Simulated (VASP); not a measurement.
# Sr16P7O4 (a cell with a defect) in VASP: notebook, part 2 of 2

VASP 6.6.1. Earlier steps stand in the parts before.

## (3) Electric field gradients, HSE06, collinear spin

POSCAR

```
Sr16P7O4
1.0
    0.0000000000     -9.4227214235      0.0000000000
    9.4227214235      0.0000000000      0.0000000000
   -2.3556803559      2.3556803559      7.8170850661
Sr P O
16 7 4
Direct
    0.3357526666      0.2985830874      0.3489043025
    0.1486060116      0.1833381211      0.6472380244
    0.2344088972     -0.0093207777     -0.0253161161
   -0.0008075539      0.2527098903      0.0077488511
    0.3028284789      0.8616580659      0.3465391791
    0.1803674045      0.6365920021      0.6299124611
    0.2439924285      0.5002399699      0.0096187443
   -0.0069491137      0.7360893331     -0.0291570429
    0.8398675659      0.3227854678      0.3480680692
    0.6713606354      0.1347630448      0.6291950672
    0.7543339105     -0.0008059927      0.0058140277
    0.4935237218      0.2264511627     -0.0230738897
    0.8773071298      0.8405655756      0.3462325727
    0.6474356374      0.6832205651      0.6372853651
    0.7488901698      0.4904085632     -0.0269803519
    0.4997118000      0.7614267106      0.0053102477
    0.4264954631      0.4343525001      0.7466803067
    0.0688568481      0.0728013061      0.2721773946
    0.4340836424      0.9162862276      0.7283172631
    0.0662315109      0.5755570707      0.2664213880
    0.9377276906      0.4212468366      0.7324472432
    0.5663812968      0.0761188874      0.2661133380
    0.9145535412      0.9282408165      0.7269012107
    0.2622255941      0.2565510326      0.0378222205
    0.2594888628      0.7607470064      0.0424693855
    0.7561564457      0.2635216131      0.0435269302
    0.7573311721      0.7524831359      0.0321951549
```

INCAR.step1

```
PREC     = Accurate       # precision mode
ENCUT    = 520            # plane-wave cutoff, eV
ISMEAR   = -1             # smearing method
SIGMA    = 0.01           # smearing width, eV
LREAL    = Auto         
LASPH    = T              # aspherical terms in the spheres
NELM     = 150            # most SCF steps
ALGO     = Normal         # electronic algorithm
ISIF     = 2              # what is computed and relaxed
LWAVE    = T              # write WAVECAR
LCHARG   = F              # write CHGCAR
ISPIN    = 2              # spin polarisation
MAGMOM   = 0.01 0 0 0 0 0 0.01 0 0.01 0 0 0 0.01 0.03 0 0.01 0 0.01 0 0 0 -0.01 0.01 0 0 0 0 # initial moments
LORBIT   = 11             # projections on sites
NUPDOWN  = 1.0            # fixed moment
GGA      = PE             # functional
EDIFF    = 1E-5           # SCF threshold, eV
NELECT   = 217.0        
NBANDS   = 132            # bands
LUSENCCL = F
```

INCAR.step2

```
PREC     = Accurate       # precision mode
ENCUT    = 520            # plane-wave cutoff, eV
EDIFF    = 1E-8           # SCF threshold, eV
ISMEAR   = -1             # smearing method
SIGMA    = 0.01           # smearing width, eV
LREAL    = Auto         
LASPH    = T              # aspherical terms in the spheres
NELM     = 150            # most SCF steps
ALGO     = Normal         # electronic algorithm
ISIF     = 2              # what is computed and relaxed
LWAVE    = F              # write WAVECAR
LCHARG   = F              # write CHGCAR
ISPIN    = 2              # spin polarisation
MAGMOM   = 0.01 0 0 0 0 0 0.01 0 0.01 0 0 0 0.01 0.03 0 0.01 0 0.01 0 0 0 -0.01 0.01 0 0 0 0 # initial moments
LORBIT   = 11             # projections on sites
NUPDOWN  = 1.0            # fixed moment
GGA      = PE             # functional
LHFCALC  = T              # exact exchange
HFSCREEN = 0.2079         # screening, 1/A
PRECFOCK = Fast         
LEFG     = T            
ISTART   = 1            
NELECT   = 217.0        
NBANDS   = 132            # bands
LUSENCCL = F
```

KPOINTS

```
Automatic mesh
0
Gamma
  1 1 1
```

Potentials or basis: VASP PAW PBE potentials, release 64 (Sr_sv, P, O).

Run with:

```
cat potpaw_PBE.64/Sr_sv/POTCAR potpaw_PBE.64/P/POTCAR potpaw_PBE.64/O/POTCAR > POTCAR
cp INCAR.step1 INCAR
mpirun -np 1 vasp_std > vasp.out
cp INCAR.step2 INCAR
mpirun -np 1 vasp_std > vasp.out
```

OUTCAR:

```text
PREC = Accurate
   ENCUT = 520
   EDIFF = 1E-8
   ISMEAR = -1
   LREAL = Auto
   LASPH = T
   NELM = 150
   ISIF = 2
   ISPIN = 2
   LORBIT = 11
   NUPDOWN = 1.0
   GGA = PE
   LHFCALC = T
   HFSCREEN = 0.2079
   PRECFOCK = Fast
   ISTART = 1
   NELECT = 217.0

 ion  position               nearest neighbor table
   1  0.336  0.299  0.349-  24 2.46  18 3.10  22 3.11  17 3.13   3 3.56   4 3.59  20 3.71  12 3.75
                             7 3.78   2 3.84   6 3.96  10 3.99   5 4.12  14 4.34   9 4.68   9 4.76
   2  0.149  0.183  0.647-  18 2.94  21 3.07  24 3.07  17 3.29   7 3.55  23 3.58  12 3.59   4 3.62
                             3 3.64  19 3.74   9 3.80   1 3.84  13 3.91   5 3.95   6 4.33  10 4.48
   3  0.234  0.991  0.975-  25 2.39  24 2.41  23 3.11  19 3.13  18 3.24   8 3.29  12 3.29  16 3.31
                             4 3.32  22 3.34   1 3.56   5 3.59   2 3.64   6 3.71  11 4.60   7 4.71
   4  0.999  0.253  0.008-  26 2.39  24 2.42  21 3.10  18 3.11  20 3.16  23 3.25  15 3.26   7 3.27
                            11 3.31   3 3.32   9 3.52   1 3.59   2 3.62  10 3.69   8 4.65  12 4.70
   5  0.303  0.862  0.347-  25 2.41  18 3.02  19 3.03  20 3.29  22 3.52   8 3.58   3 3.59   7 3.72
                            16 3.77   2 3.95   6 4.00  13 4.01  10 4.05   1 4.12  14 4.16
   6  0.180  0.637  0.630-  20 2.86  17 3.13  25 3.24  19 3.32  21 3.49  16 3.63   7 3.69   8 3.70
                             3 3.71  23 3.79   1 3.96   5 4.00  13 4.05   9 4.07   2 4.33  14 4.40
   7  0.244  0.500  0.010-  24 2.38  25 2.39  20 3.04  21 3.11  17 3.11   8 3.26   4 3.27  16 3.46
                            12 3.50   2 3.55   6 3.69   5 3.72   1 3.78  15 4.59   3 4.71   3 4.73
   8  0.993  0.736  0.971-  25 2.41  27 2.41  21 3.04  23 3.06  20 3.20   7 3.26  15 3.27   3 3.29
                            11 3.36  18 3.41  13 3.54   5 3.58  14 3.60   6 3.70   4 4.65  16 4.70
   9  0.840  0.323  0.348-  26 2.39  21 3.00  18 3.25  22 3.26  11 3.49   4 3.52  20 3.53  12 3.76
                             2 3.80  15 3.83  10 3.98   6 4.07  14 4.32  13 4.55   1 4.68   1 4.76
  10  0.671  0.135  0.629-  22 2.86  23 3.09  26 3.25  21 3.44  19 3.46  11 3.66  12 3.69   4 3.69
                            15 3.70  17 3.74   9 3.98   1 3.99  13 4.02   5 4.05  14 4.28   2 4.48
  11  0.754  0.999  0.006-  27 2.40  26 2.42  23 3.07  18 3.13  22 3.14  19 3.21  12 3.26  16 3.28
                             4 3.31   8 3.36   9 3.49  13 3.53  14 3.57  10 3.66   3 4.60  15 4.71
  12  0.494  0.226  0.977-  24 2.38  26 2.38  19 3.04  17 3.08  22 3.08  11 3.26   3 3.29  15 3.47
                             7 3.50   2 3.59  10 3.69   1 3.75   9 3.76  16 4.45   4 4.70   4 4.74
  13  0.877  0.841  0.346-  27 2.49  23 3.03  20 3.10  18 3.14  11 3.53   8 3.54  22 3.70  15 3.81
                            16 3.83   2 3.91   5 4.01  10 4.02   6 4.05  14 4.24   9 4.55   9 4.90
  14  0.647  0.683  0.637-  19 3.06  27 3.10  23 3.19  11 3.57  17 3.60   8 3.60  16 3.66  15 3.70
[... 9 lines left out ...]
  19  0.434  0.916  0.728-  16 3.02   5 3.03  12 3.04  14 3.06   3 3.13  11 3.21   6 3.32  10 3.46
                             2 3.74
  20  0.066  0.576  0.266-   6 2.86   7 3.04  13 3.10   4 3.16   8 3.20  15 3.25   5 3.29   9 3.53
                             1 3.71
  21  0.938  0.421  0.732-   9 3.00  15 3.01   8 3.04   2 3.07   4 3.10   7 3.11  10 3.44   6 3.49
                            14 3.76
  22  0.566  0.076  0.266-  10 2.86  12 3.08   1 3.11  16 3.11  11 3.14   9 3.26   3 3.34   5 3.52
                            13 3.70
  23  0.915  0.928  0.727-  13 3.03   8 3.06  11 3.07  10 3.09   3 3.11  14 3.19   4 3.25   2 3.58
                             6 3.79
  24  0.262  0.257  0.038-   7 2.38  12 2.38   3 2.41   4 2.42   1 2.46   2 3.07
  25  0.259  0.761  0.042-  16 2.37   3 2.39   7 2.39   5 2.41   8 2.41   6 3.24
  26  0.756  0.264  0.044-  15 2.37  12 2.38   9 2.39   4 2.39  11 2.42  10 3.25
  27  0.757  0.752  0.032-  15 2.38  16 2.38  11 2.40   8 2.41  13 2.49  14 3.10

  LATTYP: Found a base centered monoclinic cell.
 ALAT       =    13.3257404316
 B/A-ratio  =     1.0000000000
[... 498 lines left out ...]
  external PRESSURE =      16.4626147 kB  Pullay stress =       0.0000000 kB

 VOLUME and BASIS-vectors are now :
 -----------------------------------------------------------------------------
  energy-cutoff  :      520.00
  volume of cell :      694.06
      direct lattice vectors                 reciprocal lattice vectors
     0.000000000 -9.422721424  0.000000000     0.000000000 -0.106126453  0.031981231
     9.422721424  0.000000000  0.000000000     0.106126453  0.000000000  0.031981231
    -2.355680356  2.355680356  7.817085066    -0.000000000  0.000000000  0.127924922

 POSITION                                       TOTAL-FORCE (eV/Angst)
 -----------------------------------------------------------------------------------
      1.99156     -2.34180      2.72741         0.094844     -0.025099      0.165617
      0.20286      0.12441      5.05951        -0.093595     -0.015935      0.005470
      7.03885      0.08727      7.61919         0.004003      0.001822     -0.011452
      2.36296     -9.39686      0.06057        -0.012478     -0.012820      0.017656
      7.30283     -2.03713      2.70893        -0.029548     -0.062097      0.169595
      4.51456     -0.21568      4.92408         0.014215      0.072262      0.029113
[... 19 lines left out ...]
      2.38056     -7.02252      0.34025         0.031327      0.037037     -0.171008
      7.01460     -7.06028      0.25167        -0.003492      0.012227     -0.103450
 -----------------------------------------------------------------------------------
    total drift:                               -0.002356      0.013655     -0.019505

  FREE ENERGIE OF THE ION-ELECTRON SYSTEM (eV)
  ---------------------------------------------------
  free  energy   TOTEN  =      -147.6430278726 eV

  energy  without entropy=     -147.6430278726  energy(sigma->0) =     -147.64302787

 Electric field gradients (V/A^2)
---------------------------------------------------------------------
 ion       V_xx      V_yy      V_zz      V_xy      V_xz      V_yz
---------------------------------------------------------------------
   1      59.200    25.855   -85.055   -14.792   -13.763    -3.396
   2      15.307     2.021   -17.329    -3.676   -32.304   -13.659
   3    -105.892    42.343    63.549    -0.071    -0.797     5.090
   4      46.557  -110.969    64.413     5.132     8.814    -1.606
   5      42.993    63.620  -106.613     9.039     9.233    11.398
   6       4.658     9.487   -14.145     3.781    34.765    34.297
[... 19 lines left out ...]
  26     -15.260   -16.778    32.038     7.386     8.627     3.645
  27     -23.249   -20.817    44.065    -5.116    -5.373     1.038
---------------------------------------------------------------------

 Electric field gradients after diagonalization (V/A^2)
 (convention: |V_zz| > |V_xx| > |V_yy|)
----------------------------------------------------------------------
 ion       V_xx      V_yy      V_zz     asymmetry (V_yy - V_xx)/ V_zz
----------------------------------------------------------------------
   1      65.726    20.835   -86.561       0.519
   2      35.701     5.752   -41.453       0.723
   3      64.711    41.184  -105.895       0.222
   4      68.031    43.125  -111.157       0.224
   5      68.134    39.732  -107.866       0.263
   6      48.826     3.283   -52.109       0.874
[... 19 lines left out ...]
  26     -23.632   -10.407    34.039       0.389
  27     -27.473   -17.050    44.523       0.234
----------------------------------------------------------------------

           NMR quadrupolar parameters

 Cq : quadrupolar parameter    Cq=e*Q*V_zz/h
 eta: asymmetry parameters     (V_yy - V_xx)/ V_zz
 Q  : nuclear electric quadrupole moment in mb (millibarn)
----------------------------------------------------------------------
 ion       Cq(MHz)       eta       Q (mb)
----------------------------------------------------------------------
   1      -0.209       0.519       1.000
   2      -0.100       0.723       1.000
   3      -0.256       0.222       1.000
   4      -0.269       0.224       1.000
   5      -0.261       0.263       1.000
   6      -0.126       0.874       1.000
[... 19 lines left out ...]
  26       0.082       0.389       1.000
  27       0.108       0.234       1.000
----------------------------------------------------------------------

 total charge

# of ion       s       p       d       tot
------------------------------------------
    1        2.016   5.826   0.191   8.033
    2        2.017   5.817   0.190   8.024
    3        2.020   5.858   0.261   8.139
    4        2.022   5.861   0.265   8.147
    5        2.017   5.832   0.202   8.051
    6        2.014   5.814   0.191   8.020
[... 19 lines left out ...]
   26        1.563   3.502   0.000   5.065
   27        1.563   3.492   0.000   5.054
--------------------------------------------------
tot         45.591 118.065   3.633 167.289

 magnetization (x)

# of ion       s       p       d       tot
------------------------------------------
    1        0.003   0.003   0.003   0.008
    2        0.001   0.001   0.001   0.003
    3        0.001   0.000   0.000   0.001
    4        0.001   0.000   0.000   0.001
    5        0.002   0.002   0.002   0.006
    6       -0.000   0.000   0.001   0.001
[... 19 lines left out ...]
   26        0.001   0.003   0.000   0.004
   27        0.001  -0.002   0.000  -0.001
--------------------------------------------------
tot          0.055   0.022   0.044   0.122
```

Run time: 5.1 min. Hardware: 1 × NVIDIA H100 80GB with 1 thread of Intel Xeon Platinum 8481C at 2.70GHz (Sapphire Rapids), shared host; peak memory 1.6 GiB.

What came out:

```
Free energy                                           : -147.6430 eV
Largest force                                         : 0.200 eV/Å
Net moment                                            : 1.00 μB per cell
Site moments                                          : Sr +0.01, +0.00, +0.03 (each value once); P +0.00, +0.01, -0.00 (each value once); O +0.00, -0.00 (each value once) μB
Largest electric field gradient by atom               : Sr -86.6, -41.5, -105.9, -111.2, -107.9, -52.1, -144.9, -92.1, -133.3, -44.1, -105.2, -120.6, -91.2, +71.8, -130.9, -151.1; P -14.7, +10.9, -20.6, +35.1, -29.8, -34.6, -23.5; O +42.0, +36.3, +34.0, +44.5 V/Å²
Valence electrons inside the program's atomic spheres : Sr 8.03, 8.02, 8.14, 8.15, 8.05, 8.04, 7.96 (each value once); P 2.51, 2.55, 2.53, 2.52 (each value once); O 5.06, 5.07, 5.05 (each value once)
```

Forces in eV/Å, atoms in the order of the input:
```
Sr   0.095 -0.025  0.166
Sr  -0.094 -0.016  0.005
Sr   0.004  0.002 -0.011
Sr  -0.012 -0.013  0.018
Sr  -0.030 -0.062  0.170
Sr   0.014  0.072  0.029
Sr   0.014 -0.093  0.073
Sr   0.031  0.001  0.019
Sr   0.074  0.018  0.181
Sr   0.042  0.052  0.037
Sr   0.013 -0.006  0.026
Sr   0.063 -0.022  0.006
Sr  -0.010  0.078  0.136
Sr  -0.128 -0.023 -0.152
Sr  -0.014  0.053  0.019
Sr  -0.080  0.005  0.078
P    0.016 -0.086 -0.101
P   -0.003  0.023  0.040
P    0.063  0.017 -0.123
P   -0.068  0.018  0.079
P    0.060  0.051 -0.134
P   -0.070  0.011  0.084
P    0.006 -0.089 -0.102
O    0.014  0.007 -0.122
O   -0.028 -0.023 -0.146
O    0.031  0.037 -0.171
O   -0.003  0.012 -0.103
```

Electric field gradients, principal values (V/Å²):
| atom | least | middle | greatest (by size) |
| --- | --- | --- | --- |
| 1 Sr | 20.835 | 65.726 | -86.561 |
| 2 Sr | 5.752 | 35.701 | -41.453 |
| 3 Sr | 41.184 | 64.711 | -105.895 |
| 4 Sr | 43.125 | 68.031 | -111.157 |
| 5 Sr | 39.732 | 68.134 | -107.866 |
| 6 Sr | 3.283 | 48.826 | -52.109 |
| 7 Sr | 13.844 | 131.093 | -144.937 |
| 8 Sr | 27.579 | 64.524 | -92.103 |
| 9 Sr | 34.105 | 99.236 | -133.342 |
| 10 Sr | 12.405 | 31.652 | -44.057 |
| 11 Sr | 36.032 | 69.126 | -105.157 |
| 12 Sr | 15.943 | 104.651 | -120.594 |
| 13 Sr | 22.827 | 68.324 | -91.151 |
| 14 Sr | -28.581 | -43.212 | 71.793 |
| 15 Sr | 26.027 | 104.908 | -130.935 |
| 16 Sr | 32.721 | 118.376 | -151.098 |
| 17 P | 3.459 | 11.249 | -14.707 |
| 18 P | -0.154 | -10.736 | 10.890 |
| 19 P | 7.961 | 12.598 | -20.560 |
| 20 P | -0.062 | -35.050 | 35.111 |
| 21 P | 11.798 | 18.010 | -29.808 |
| 22 P | 1.880 | 32.746 | -34.626 |
| 23 P | 3.059 | 20.449 | -23.508 |
| 24 O | -16.870 | -25.164 | 42.034 |
| 25 O | -11.253 | -25.024 | 36.277 |
| 26 O | -10.407 | -23.632 | 34.039 |
| 27 O | -17.050 | -27.473 | 44.523 |

Caveat: the k points lie up to 0.80 Å⁻¹ apart, too coarse for converged energies, forces and pressures; the cell carries a net charge on a neutralising background, which shifts energy and pressure; the cell is charged against a uniform background, so pressure and absolute levels hang on convention; without QUAD_EFG the Cq values of the log hold for a quadrupole moment of 1 mb, not for the nuclei; the PAW data sets were made with another functional, which shifts forces and pressure a little; the total moment is fixed, so each spin has its own Fermi level and the state may be an excited one.
